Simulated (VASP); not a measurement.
# Hg4Pt (Im-3m) in VASP: a series of runs, part 3 of 3

VASP 6.6.1.

## (6) Single point, r2SCAN

This run uses another cell than the first one, of 24.82 Å³/atom.

Contents of POSCAR:

```
Hg4Pt
1.0
   -3.1423308056      3.1423308056      3.1423308056
    3.1423308056     -3.1423308056      3.1423308056
    3.1423308056      3.1423308056     -3.1423308056
Hg Pt
4 1
Direct
    0.5000000000      0.5000000000      0.5000000000
    0.5000000000      0.0000000000      0.0000000000
    0.0000000000      0.0000000000      0.5000000000
    0.0000000000      0.5000000000      0.0000000000
    0.0000000000      0.0000000000      0.0000000000
```

Contents of INCAR.step1:

```
PREC = Accurate ; ENCUT = 520
ISMEAR = 0 ; SIGMA = 0.1
LREAL = F ; LASPH = T
NELM = 100 ; NBANDS = 37
GGA = PE ; ALGO = Normal
EDIFF = 1E-4 ; LWAVE = T
LCHARG = F
```

Contents of INCAR.step2:

```
PREC = Accurate ; ENCUT = 520
EDIFF = 1E-7 ; ISMEAR = 0
SIGMA = 0.1 ; LREAL = F
LASPH = T ; NELM = 100
ALGO = Normal ; ISIF = 2
LWAVE = F ; LCHARG = T
METAGGA = R2SCAN ; LMIXTAU = T
LELF = T ; LVHAR = T
NBANDS = 37 ; ISTART = 1
```

Contents of KPOINTS:

```
Automatic mesh
0
Gamma
  8 8 8
```

Potentials or basis: VASP PAW PBE potentials, release 64 (Hg, Pt).

Run with:

```bash
cat potpaw_PBE.64/Hg/POTCAR potpaw_PBE.64/Pt/POTCAR > POTCAR
cp INCAR.step1 INCAR
mpirun -np 1 vasp_std > vasp.out
cp INCAR.step2 INCAR
mpirun -np 1 vasp_std > vasp.out
```

OUTCAR:

```text
PREC = Accurate
   ENCUT = 520
   EDIFF = 1E-7
   ISMEAR = 0
   LREAL = F
   LASPH = T
   NELM = 100
   ISIF = 2
   METAGGA = R2SCAN
   ISTART = 1

 ion  position               nearest neighbor table
   1  0.500  0.500  0.500-   5 2.72   5 2.72   4 3.14   2 3.14   2 3.14   4 3.14   3 3.14   3 3.14

   2  0.500  0.000  0.000-   5 2.72   5 2.72   4 3.14   1 3.14   1 3.14   3 3.14   3 3.14   4 3.14

   3  0.000  0.000  0.500-   5 2.72   5 2.72   4 3.14   1 3.14   2 3.14   4 3.14   2 3.14   1 3.14

   4  0.000  0.500  0.000-   5 2.72   5 2.72   3 3.14   1 3.14   2 3.14   3 3.14   1 3.14   2 3.14

   5  0.000  0.000  0.000-   1 2.72   2 2.72   3 2.72   4 2.72   3 2.72   4 2.72   2 2.72   1 2.72

  LATTYP: Found a body centered cubic cell.
 ALAT       =     6.2846616112

  Lattice vectors:

 A1 = (  -3.1423308056,   3.1423308056,   3.1423308056)
 A2 = (   3.1423308056,  -3.1423308056,   3.1423308056)
 A3 = (   3.1423308056,   3.1423308056,  -3.1423308056)

Analysis of symmetry for initial positions (statically):
=====================================================================
 Subroutine PRICEL returns:
 Original cell was already a primitive cell.

 Routine SETGRP: Setting up the symmetry group for a
 body centered cubic supercell.

 Subroutine GETGRP returns: Found 48 space group operations
 (whereof 48 operations were pure point group operations)
 out of a pool of 48 trial point group operations.

The static configuration has the point symmetry O_h .

Analysis of symmetry for dynamics (positions and initial velocities):
=====================================================================
 Subroutine PRICEL returns:
 Original cell was already a primitive cell.

 Routine SETGRP: Setting up the symmetry group for a
 body centered cubic supercell.

 Subroutine GETGRP returns: Found 48 space group operations
 (whereof 48 operations were pure point group operations)
[... 122 lines left out ...]
   EFERMI =   0.00;   METHOD = LEGACY
   ISMEAR =     0;   SIGMA  =   0.10  broadening in eV -4-tet -1-fermi 0-gaus
   EFERMI_NEDOS =   21; number of points for ismear=-14 and -15
   IALGO  =     38    algorithm
   IMIX   =      4    mixing-type and parameters
     AMIX     =   0.40;   BMIX     =  1.00
     AMIX_MAG =   1.60;   BMIX_MAG =  1.00
  volume/ion in A,a.u.               =      24.82       167.51
  Fermi-wavevector in a.u.,A,eV,Ry     =   1.270415  2.400736 21.959179  1.613954
  Thomas-Fermi vector in A             =   2.403404
   LORBIT       =      0    0 simple, 1 ext, 2 COOP (PROOUT), +10 PAW based schemes
   METAGGA = R2SCAN    functional components
   LHFCALC =     F    Hartree Fock is set to
   AEXX    =    0.0000 exact exchange contribution
   IVDW    =     0    specifies the selected vdW correction
   LEPSILON=     F    determine dielectric tensor
   LRPA    =     F    only Hartree local field effects (RPA)
 non-spin polarized calculation
 Gauss-broadening in eV      SIGMA  =   0.10
  energy-cutoff  :      520.00
  volume of cell :      124.11
 maximum number of plane-waves:      3367
   NGX = 21   NGY = 21   NGZ = 21

 number of electron      57.9999987 magnetization

 Free energy of the ion-electron system (eV)
  ---------------------------------------------------
  ext. energy  EPLUGINS =         0.00000000
  ---------------------------------------------------
  free energy    TOTEN  =      -249.58480970 eV

  energy without entropy =     -249.57913353  energy(sigma->0) =     -249.58197162

 E-fermi :   3.1610     XC(G=0): -11.0547

 val. band max:        3.0772548496   @ k =   0.5000   0.5000   0.3750
 cond. band min:       3.1834838600   @ k =   0.1250   0.0000   0.0000
 fundamental gap:      0.1062290104
 Fermi energy:         3.1609658057

 k-point     1 :       0.0000    0.0000    0.0000
  band No.  band energies     occupation
      1      -6.7066      2.00000
      2      -5.5782      2.00000
      3      -5.5782      2.00000
      4      -5.4442      2.00000
      5      -5.4442      2.00000
      6      -5.4442      2.00000
[... 949 lines left out ...]
     36      11.0642      0.00000
     37      11.3096      0.00000

 [... further k-points ...]
[... 5 lines left out ...]
  --------------------------------------------------------------------------------------
  -------------------------------------------------------------------------------------
  Total        0.5273440      0.5273440      0.5273440     -0.0000000     -0.0000000     -0.0000000
  in kB        6.8075198      6.8075198      6.8075198     -0.0000000     -0.0000000     -0.0000000
  external PRESSURE =       6.8075198 kB  Pullay stress =       0.0000000 kB

 VOLUME and BASIS-vectors are now :
 -----------------------------------------------------------------------------
  energy-cutoff  :      520.00
  volume of cell :      124.11
      direct lattice vectors                 reciprocal lattice vectors
    -3.142330806  3.142330806  3.142330806     0.000000000  0.159117557  0.159117557
     3.142330806 -3.142330806  3.142330806     0.159117557  0.000000000  0.159117557
     3.142330806  3.142330806 -3.142330806     0.159117557  0.159117557  0.000000000

 POSITION                                       TOTAL-FORCE (eV/Angst)
 -----------------------------------------------------------------------------------
      1.57117      1.57117      1.57117         0.000000      0.000000     -0.000000
     -1.57117      1.57117      1.57117        -0.000000      0.000000      0.000000
      1.57117      1.57117     -1.57117        -0.000000     -0.000000     -0.000000
      1.57117     -1.57117      1.57117         0.000000      0.000000      0.000000
      0.00000      0.00000      0.00000         0.000000     -0.000000     -0.000000
 -----------------------------------------------------------------------------------
    total drift:                                0.000000     -0.000000      0.000000

  FREE ENERGIE OF THE ION-ELECTRON SYSTEM (eV)
  ---------------------------------------------------
  free  energy   TOTEN  =      -249.5848097029 eV

  energy  without entropy=     -249.5791335350  energy(sigma->0) =     -249.58197162
```

OSZICAR.step1:

```text
N       E                     dE             d eps       ncg     rms          rms(c)
DAV:   1     0.474341602014E+03    0.47434E+03   -0.28982E+04  2146   0.149E+03
DAV:   2     0.997098867094E+01   -0.46437E+03   -0.44479E+03  2262   0.390E+02
DAV:   3    -0.767724795866E+01   -0.17648E+02   -0.17473E+02  2418   0.806E+01
DAV:   4    -0.780641530986E+01   -0.12917E+00   -0.12909E+00  2277   0.599E+00
DAV:   5    -0.780756322600E+01   -0.11479E-02   -0.11479E-02  2384   0.569E-01    0.125E+01
DAV:   6    -0.735767308139E+01    0.44989E+00   -0.79213E-01  2317   0.774E+00    0.844E+00
DAV:   7    -0.726474224543E+01    0.92931E-01   -0.42915E-01  2316   0.376E+00    0.240E+00
DAV:   8    -0.725973114328E+01    0.50111E-02   -0.90694E-02  2327   0.170E+00    0.672E-01
DAV:   9    -0.725692862205E+01    0.28025E-02   -0.17563E-02  2302   0.934E-01    0.207E-01
DAV:  10    -0.725703188365E+01   -0.10326E-03   -0.58189E-04  2080   0.138E-01    0.805E-02
DAV:  11    -0.725704795125E+01   -0.16068E-04   -0.18101E-04  1583   0.733E-02
   1 F= -.72570480E+01 E0= -.72540349E+01  d E =-.602603E-02
```

Run time: 13 min. Hardware: 1 thread of Intel Xeon 8259CL, shared host; peak memory 0.33 GiB.

What came out:

| Property | Result |
| --- | --- |
| Free energy | -249.5848 eV |
| Pressure | 0.7 GPa |
| Band gap on the k mesh | zero (bands 29 and 30 overlap by 0.64 eV) |

Levels at points of the mesh, in eV from the Fermi level:
| k point | band 25 | band 26 | band 27 | band 28 | band 29 | band 30 | band 31 | band 32 | band 33 | band 34 |
| --- | --- | --- | --- | --- | --- | --- | --- | --- | --- | --- |
| (0.00, 0.00, 0.00) | -2.55 | -2.55 | -0.09 | -0.09 | -0.09 | 1.11 | 1.11 | 1.11 | 1.44 | 1.44 |
| (0.50, 0.00, 0.00) | -3.47 | -2.91 | -2.83 | -2.76 | 0.07 | 0.44 | 1.10 | 3.47 | 4.43 | 4.46 |
| (0.50, 0.50, 0.50) | -3.97 | -3.97 | -3.92 | -3.92 | -3.92 | -0.52 | -0.52 | 2.52 | 5.15 | 5.15 |

Caveat: the PAW data sets were made with another functional, which shifts forces and pressure a little; spin-orbit coupling is left out, which moves the levels of the heavy elements.

## (7) Overview

```csv
task,cell,k mesh,cutoff (eV),gap on the mesh (eV),pressure (GPa)
relaxation of cell and atoms,"relaxed to 20 GPa from a = 5.140 Å, angles 109.5°, 5 atoms",8 × 8 × 8,600,none,20.0
relaxation of cell and atoms,"relaxed to 10 GPa from a = 5.259 Å, angles 109.5°, 5 atoms",8 × 8 × 8,600,none,10.0
single point,"a = 5.495 Å, angles 109.5°, 5 atoms",8 × 8 × 8,520,none,-1.4
single point,"a = 5.000 Å, angles 109.5°, 5 atoms",10 × 10 × 10,520,none,42.7
single point,"a = 5.443 Å, angles 109.5°, 5 atoms",8 × 8 × 8,520,none,0.7
```

Alike in all rows: level r2SCAN; potentials or basis VASP PAW PBE potentials, release 64 (Hg, Pt); no spin polarisation; smearing gaussian 0.1 eV.

Caveats: the PAW data sets were made with another functional, which shifts forces and pressure a little; spin-orbit coupling is left out, which moves the levels of the heavy elements; the cell is relaxed towards a set pressure, so the run minimises the enthalpy, not the energy (at least some runs); the cell stands under pressure (at least some runs).

Total energies depend on the potentials used, so only differences within one code and one set of settings carry meaning.
